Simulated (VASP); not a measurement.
# TiRh3 (Pm-3m) in VASP: a series of runs, part 2 of 2

VASP 6.6.1. The steps go on from the part before.

## (3) Single point, r2SCAN

This run uses another cell than the first one, of 14.51 Å³/atom.

Contents of POSCAR:

```
TiRh3
1.0
    3.8718380200      0.0000000000      0.0000000000
    0.0000000000      3.8718380200      0.0000000000
    0.0000000000      0.0000000000      3.8718380200
Ti Rh
1 3
Direct
    0.0000000000      0.0000000000      0.0000000000
    0.0000000000      0.5000000000      0.5000000000
    0.5000000000      0.0000000000      0.5000000000
    0.5000000000      0.5000000000      0.0000000000
```

Contents of INCAR.step1:

```
SYSTEM = TiRh3
  ALGO = Normal
  EDIFF = 1E-4
  ENCUT = 520
  GGA = PE
  ISMEAR = -1
  LASPH = .TRUE.
  LCHARG = .FALSE.
  LREAL = .FALSE.
  LWAVE = .TRUE.
  NBANDS = 36
  NELM = 80
  PREC = Accurate
  SIGMA = 0.1
```

Contents of INCAR.step2:

```
SYSTEM = TiRh3
  ALGO = Normal
  EDIFF = 1E-7
  ENCUT = 520
  ISIF = 2
  ISMEAR = -1
  ISTART = 1
  LASPH = .TRUE.
  LCHARG = .FALSE.
  LMIXTAU = .TRUE.
  LREAL = .FALSE.
  LWAVE = .FALSE.
  METAGGA = R2SCAN
  NBANDS = 36
  NELM = 80
  PREC = Accurate
  SIGMA = 0.1
```

Contents of KPOINTS:

```
k-points
0
G
  9 9 9
  0 0 0
```

Potentials or basis: VASP PAW PBE potentials, release 64 (Ti_sv, Rh_pv).

On the command line:

```sh
cat potpaw_PBE.64/Ti_sv/POTCAR potpaw_PBE.64/Rh_pv/POTCAR > POTCAR
cp INCAR.step1 INCAR
mpirun -np 1 vasp_std > vasp.out
cp INCAR.step2 INCAR
mpirun -np 1 vasp_std > vasp.out
```

OUTCAR:

```text
SYSTEM = TiRh3
   EDIFF = 1E-7
   ENCUT = 520
   ISIF = 2
   ISMEAR = -1
   ISTART = 1
   LASPH = .TRUE.
   LREAL = .FALSE.
   METAGGA = R2SCAN
   NELM = 80
   PREC = Accurate

 ion  position               nearest neighbor table
   1  0.000  0.000  0.000-   2 2.74   3 2.74   4 2.74   2 2.74   3 2.74   2 2.74   4 2.74   2 2.74
                             3 2.74   4 2.74   3 2.74   4 2.74
   2  0.000  0.500  0.500-   1 2.74   3 2.74   4 2.74   1 2.74   4 2.74   1 2.74   3 2.74   1 2.74
                             3 2.74   4 2.74   4 2.74   3 2.74
   3  0.500  0.000  0.500-   1 2.74   2 2.74   4 2.74   1 2.74   4 2.74   2 2.74   4 2.74   4 2.74
                             1 2.74   2 2.74   1 2.74   2 2.74
   4  0.500  0.500  0.000-   1 2.74   2 2.74   3 2.74   2 2.74   3 2.74   1 2.74   3 2.74   3 2.74
                             1 2.74   2 2.74   2 2.74   1 2.74

  LATTYP: Found a simple cubic cell.
 ALAT       =     3.8718380200

  Lattice vectors:

 A1 = (   3.8718380200,   0.0000000000,   0.0000000000)
 A2 = (   0.0000000000,   3.8718380200,   0.0000000000)
 A3 = (   0.0000000000,   0.0000000000,   3.8718380200)

Analysis of symmetry for initial positions (statically):
=====================================================================
 Subroutine PRICEL returns:
 Original cell was already a primitive cell.

 Routine SETGRP: Setting up the symmetry group for a
 simple cubic supercell.

 Subroutine GETGRP returns: Found 48 space group operations
 (whereof 48 operations were pure point group operations)
 out of a pool of 48 trial point group operations.

The static configuration has the point symmetry O_h .

Analysis of symmetry for dynamics (positions and initial velocities):
=====================================================================
 Subroutine PRICEL returns:
 Original cell was already a primitive cell.

 Routine SETGRP: Setting up the symmetry group for a
 simple cubic supercell.

 Subroutine GETGRP returns: Found 48 space group operations
 (whereof 48 operations were pure point group operations)
 out of a pool of 48 trial point group operations.

The dynamic configuration has the point symmetry O_h .

 Subroutine INISYM returns: Found 48 space group operations
 (whereof 48 operations are pure point group operations),
 and found     1 'primitive' translations

----------------------------------------------------------------------------------------

                                     Primitive cell

  volume of cell :      58.0432

  direct lattice vectors                    reciprocal lattice vectors
     3.871838020  0.000000000  0.000000000     0.258275267  0.000000000  0.000000000
     0.000000000  3.871838020  0.000000000     0.000000000  0.258275267  0.000000000
     0.000000000  0.000000000  3.871838020     0.000000000  0.000000000  0.258275267

  length of vectors
     3.871838020  3.871838020  3.871838020     0.258275267  0.258275267  0.258275267

  position of ions in fractional coordinates (direct lattice)
     0.000000000  0.000000000  0.000000000
     0.000000000  0.500000000  0.500000000
     0.500000000  0.000000000  0.500000000
     0.500000000  0.500000000  0.000000000

  ion indices of the primitive-cell ions
   primitive index   ion index
                 1           1
                 2           2
                 3           3
                 4           4

[... 31 lines left out ...]
  0.333333  0.000000  0.000000      6.000000
  0.444444  0.000000  0.000000      6.000000
  0.111111  0.111111  0.000000     12.000000
[... 16 lines left out ...]
  0.333333  0.333333  0.111111     24.000000
  0.444444  0.333333  0.111111     48.000000
 [... further k-points ...]
   k-points           NKPTS =     35   k-points in BZ     NKDIM =     35   number of bands    NBANDS=     36
   number of dos      NEDOS =    301   number of ions     NIONS =      4
   total plane-waves  NPLWV =  27000
   dimension x,y,z NGX =    30 NGY =   30 NGZ =   30
   dimension x,y,z NGXF=    60 NGYF=   60 NGZF=   60
   ions per type =               1   3
   NGX,Y,Z   is equivalent  to a cutoff of  12.88, 12.88, 12.88 a.u.
   NGXF,Y,Z  is equivalent  to a cutoff of  25.76, 25.76, 25.76 a.u.
 SYSTEM =  TiRh3
   PREC   = accura    normal or accurate (medium, high low for compatibility)
   ISTART =      1    job   : 0-new  1-cont  2-samecut
   ICHARG =      0    charge: 1-file 2-atom 10-const
   ISPIN  =      1    spin polarized calculation?
   LNONCOLLINEAR =      F non collinear calculations
   LSORBIT =      F    spin-orbit coupling
   LASPH  =      T    aspherical Exc in radial PAW
   ENCUT  =  520.0 eV  38.22 Ry    6.18 a.u.   7.20  7.20  7.20*2*pi/ulx,y,z
   NELM   =     80;   NELMIN=  2; NELMDL=  0     # of ELM steps
   EDIFF  = 0.1E-06   stopping-criterion for ELM
   LREAL  =      F    real-space projection
   EDIFFG = 0.1E-05   stopping-criterion for IOM
   NSW    =      0    number of steps for IOM
   IBRION =     -1    ionic relax: 0-MD 1-quasi-New 2-CG
   NFREE  =      0    steps in history (QN), initial steepest desc. (CG)
   ISIF   =      2    stress and relaxation
   ISYM   =      2    0-nonsym 1-usesym 2-fastsym
   POTIM  = 0.5000    time-step for ionic-motion
   TEBEG  =    0.0;   TEEND  =   0.0 temperature during run
   PSTRESS=    0.0 pullay stress
   NELECT =      57.0000    total number of electrons
   NUPDOWN=      -1.0000    fix difference up-down
   EMIN   =  10.00;   EMAX   =-10.00  energy-range for DOS
   EFERMI =   0.00;   METHOD = LEGACY
   ISMEAR =    -1;   SIGMA  =   0.10  broadening in eV -4-tet -1-fermi 0-gaus
   EFERMI_NEDOS =   21; number of points for ismear=-14 and -15
   IALGO  =     38    algorithm
   IMIX   =      4    mixing-type and parameters
     AMIX     =   0.40;   BMIX     =  1.00
     AMIX_MAG =   1.60;   BMIX_MAG =  1.00
  volume/ion in A,a.u.               =      14.51        97.92
  Fermi-wavevector in a.u.,A,eV,Ry     =   1.627231  3.075021 36.026614  2.647881
  Thomas-Fermi vector in A             =   2.720060
   LORBIT       =      0    0 simple, 1 ext, 2 COOP (PROOUT), +10 PAW based schemes
   METAGGA = R2SCAN    functional components
   LHFCALC =     F    Hartree Fock is set to
   AEXX    =    0.0000 exact exchange contribution
   IVDW    =     0    specifies the selected vdW correction
   LEPSILON=     F    determine dielectric tensor
   LRPA    =     F    only Hartree local field effects (RPA)
 non-spin polarized calculation
  energy-cutoff  :      520.00
  volume of cell :       58.04
 maximum number of plane-waves:      1584
 NGX is ok and might be reduce to    30
   NGX = 15   NGY = 15   NGZ = 15

 number of electron      57.0000042 magnetization

 Free energy of the ion-electron system (eV)
  ---------------------------------------------------
  ext. energy  EPLUGINS =         0.00000000
  ---------------------------------------------------
  free energy    TOTEN  =       -88.06450065 eV

  energy without entropy =      -87.94807597  energy(sigma->0) =      -88.00628831

 E-fermi :  10.5525     XC(G=0): -14.4778

 val. band max:       10.5270546745   @ k =   0.2222   0.2222   0.0000
 cond. band min:      10.5590326844   @ k =   0.3333   0.1111   0.1111
 fundamental gap:      0.0319780100
 Fermi energy:        10.5524683407

 k-point     1 :       0.0000    0.0000    0.0000
  band No.  band energies     occupation
      1     -48.9852      2.00000
      2     -37.3436      2.00000
      3     -37.3436      2.00000
      4     -37.3436      2.00000
      5     -37.0750      2.00000
      6     -37.0750      2.00000
[... 925 lines left out ...]
     35      13.4637      0.00000
     36      15.7139      0.00000

 [... further k-points ...]

------------------------ aborting loop because EDIFF is reached ----------------------------------------

  FORCE on cell =-STRESS in cart. coord.  units (eV):
  Direction    XX          YY          ZZ          XY          YZ          ZX
  --------------------------------------------------------------------------------------
  -------------------------------------------------------------------------------------
  Total       -2.9125306     -2.9125306     -2.9125306      0.0000000      0.0000000     -0.0000000
  in kB      -80.3950913    -80.3950913    -80.3950913      0.0000000      0.0000000     -0.0000000
  external PRESSURE =     -80.3950913 kB  Pullay stress =       0.0000000 kB

 VOLUME and BASIS-vectors are now :
 -----------------------------------------------------------------------------
  energy-cutoff  :      520.00
  volume of cell :       58.04
      direct lattice vectors                 reciprocal lattice vectors
     3.871838020  0.000000000  0.000000000     0.258275267  0.000000000  0.000000000
     0.000000000  3.871838020  0.000000000     0.000000000  0.258275267  0.000000000
     0.000000000  0.000000000  3.871838020     0.000000000  0.000000000  0.258275267

 POSITION                                       TOTAL-FORCE (eV/Angst)
 -----------------------------------------------------------------------------------
      0.00000      0.00000      0.00000         0.000000      0.000000      0.000000
      0.00000      1.93592      1.93592         0.000000      0.000000      0.000000
      1.93592      0.00000      1.93592         0.000000      0.000000      0.000000
      1.93592      1.93592      0.00000         0.000000      0.000000      0.000000
 -----------------------------------------------------------------------------------
    total drift:                                0.000000      0.000000     -0.000000

  FREE ENERGIE OF THE ION-ELECTRON SYSTEM (eV)
  ---------------------------------------------------
  free  energy   TOTEN  =       -88.0645006549 eV

  energy  without entropy=      -87.9480759654  energy(sigma->0) =      -88.00628831
```

Wall time 2.3 min (1 thread of AMD EPYC 9R45 (Zen 5), shared host); peak memory 0.18 GiB.

Results:

```
Free energy            : -88.0645 eV
Pressure               : -8.0 GPa
Band gap on the k mesh : zero (an odd number of electrons rules out a gap without spin polarisation)
```

Levels at points of the mesh, in eV from the Fermi level:
```tsv
k point	band 27	band 28	band 29	band 30	band 31	band 32
(0.00, 0.00, 0.00)	1.26	1.26	1.26	2.61	2.61	3.19
```

Caveat: the cell stands under tension; the PAW data sets were made with another functional, which shifts forces and pressure a little.

## (4) Single point, r2SCAN

This run uses another cell than the first one, of 14.79 Å³/atom.

Contents of POSCAR:

```
TiRh3
1.0
    3.8965000700      0.0000000000      0.0000000000
    0.0000000000      3.8965000700      0.0000000000
    0.0000000000      0.0000000000      3.8965000700
Ti Rh
1 3
Direct
    0.0000000000      0.0000000000      0.0000000000
    0.0000000000      0.5000000000      0.5000000000
    0.5000000000      0.0000000000      0.5000000000
    0.5000000000      0.5000000000      0.0000000000
```

Contents of INCAR.step1:

```
SYSTEM = TiRh3
PREC = Accurate
ENCUT = 520
ISMEAR = -1
SIGMA = 0.1
LREAL = .FALSE.
LASPH = .TRUE.
NELM = 60
NBANDS = 36
GGA = PE
ALGO = Normal
EDIFF = 1E-4
LWAVE = .TRUE.
LCHARG = .FALSE.
```

Contents of INCAR.step2:

```
SYSTEM = TiRh3
PREC = Accurate
ENCUT = 520
EDIFF = 1E-7
ISMEAR = -1
SIGMA = 0.1
LREAL = .FALSE.
LASPH = .TRUE.
NELM = 60
ALGO = Normal
ISIF = 2
LWAVE = .FALSE.
LCHARG = .FALSE.
METAGGA = R2SCAN
LMIXTAU = .TRUE.
NBANDS = 36
ISTART = 1
```

Contents of KPOINTS:

```
Automatic mesh
0
G
  9 9 9
  0 0 0
```

On the command line:

```sh
cat potpaw_PBE.64/Ti_sv/POTCAR potpaw_PBE.64/Rh_pv/POTCAR > POTCAR
cp INCAR.step1 INCAR
mpirun -np 1 vasp_std > vasp.out
cp INCAR.step2 INCAR
mpirun -np 1 vasp_std > vasp.out
```

It took 2.2 min on 1 thread of AMD EPYC 9R45 (Zen 5), shared host; peak memory 0.18 GiB.

Results (log left out):

* Free energy: -87.9955 eV
* Pressure: -11.9 GPa
* Band gap on the k mesh: zero (an odd number of electrons rules out a gap without spin polarisation)

Levels at points of the mesh, in eV from the Fermi level:
```tsv
k point	band 26	band 27	band 28	band 29	band 30	band 31	band 32	band 33
(0.00, 0.00, 0.00)	0.73	1.22	1.22	1.22	2.55	2.55	3.10	3.10
```

Caveat: the cell stands under tension; the PAW data sets were made with another functional, which shifts forces and pressure a little.

## (5) Relaxation of the atoms, r2SCAN

This run uses another cell than the first one, of 13.95 Å³/atom.

Contents of POSCAR:

```
TiRh3
1.0
    3.8215487200      0.0000000000      0.0000000000
    0.0000000000      3.8215487200      0.0000000000
    0.0000000000      0.0000000000      3.8215487200
Ti Rh
1 3
Direct
    0.0000000000      0.0000000000      0.0000000000
    0.0000000000      0.5000000000      0.5000000000
    0.5000000000      0.0000000000      0.5000000000
    0.5000000000      0.5000000000      0.0000000000
```

Contents of INCAR.step1:

```
SYSTEM = TiRh3
PREC = Accurate ; ENCUT = 520
ISMEAR = -1 ; SIGMA = 0.1
LREAL = .False. ; LASPH = .True.
NELM = 100 ; GGA = PE
ALGO = Normal ; EDIFF = 1E-4
LWAVE = .True. ; LCHARG = .False.
```

Contents of INCAR.step2:

```
SYSTEM = TiRh3
PREC = Accurate ; ENCUT = 520
EDIFF = 1E-7 ; ISMEAR = -1
SIGMA = 0.1 ; LREAL = .False.
LASPH = .True. ; NELM = 100
ALGO = Normal ; ISIF = 2
LWAVE = .False. ; LCHARG = .False.
METAGGA = R2SCAN ; LMIXTAU = .True.
IBRION = 2 ; NSW = 50
EDIFFG = -0.01 ; ISTART = 1
```

Contents of KPOINTS:

```
regular mesh
0
Gamma
  9 9 9
  0 0 0
```

On the command line:

```sh
cat potpaw_PBE.64/Ti_sv/POTCAR potpaw_PBE.64/Rh_pv/POTCAR > POTCAR
cp INCAR.step1 INCAR
mpirun -np 1 vasp_std > vasp.out
cp INCAR.step2 INCAR
mpirun -np 1 vasp_std > vasp.out
```

It took 8.5 min on 1 thread of Oxide Virtual Turin-like, shared host; peak memory 0.16 GiB.

The run converged. Its results:

| Property | Result |
| --- | --- |
| Free energy | -88.1140 eV |
| Pressure after relaxing | 1.1 GPa |
| Band gap on the k mesh | zero (an odd number of electrons rules out a gap without spin polarisation) |

Final structure:
```
CELL_PARAMETERS angstrom
3.82155 0.00000 0.00000
0.00000 3.82155 0.00000
0.00000 0.00000 3.82155
ATOMIC_POSITIONS crystal
Ti 0.00000 0.00000 0.00000
Rh 0.00000 0.50000 0.50000
Rh 0.50000 0.00000 0.50000
Rh 0.50000 0.50000 0.00000
```

Levels at points of the mesh, in eV from the Fermi level:
```
           k point  band 26  band 27  band 28  band 29  band 30  band 31  band 32  band 33
(0.00, 0.00, 0.00)     0.82     1.35     1.35     1.35     2.76     2.76     3.37     3.37
```

Caveat: the relaxation stopped at its first step, so nothing moved; the PAW data sets were made with another functional, which shifts forces and pressure a little.

## (6) The runs side by side

```csv
task,cell,gap on the mesh (eV),pressure (GPa)
single point,"a = 3.847 Å, 4 atoms",none,-3.7
single point,"a = 3.872 Å, 4 atoms",none,-8.0
single point,"a = 3.897 Å, 4 atoms",none,-11.9
relaxation of the atoms,"atoms relaxed from a = 3.822 Å, 4 atoms",none,1.1
```

Alike in all rows: level r2SCAN; potentials or basis VASP PAW PBE potentials, release 64 (Ti_sv, Rh_pv); no spin polarisation; k mesh 9 × 9 × 9; cutoff (eV) 520; smearing fermi-dirac 0.1 eV.

Caveats: the PAW data sets were made with another functional, which shifts forces and pressure a little; the cell stands under tension (at least some runs); the relaxation stopped at its first step, so nothing moved (at least some runs).

Absolute energies hang on the potentials; compare differences alone.

The gap in the log of VASP goes by the Fermi energy; the results here count the filled bands.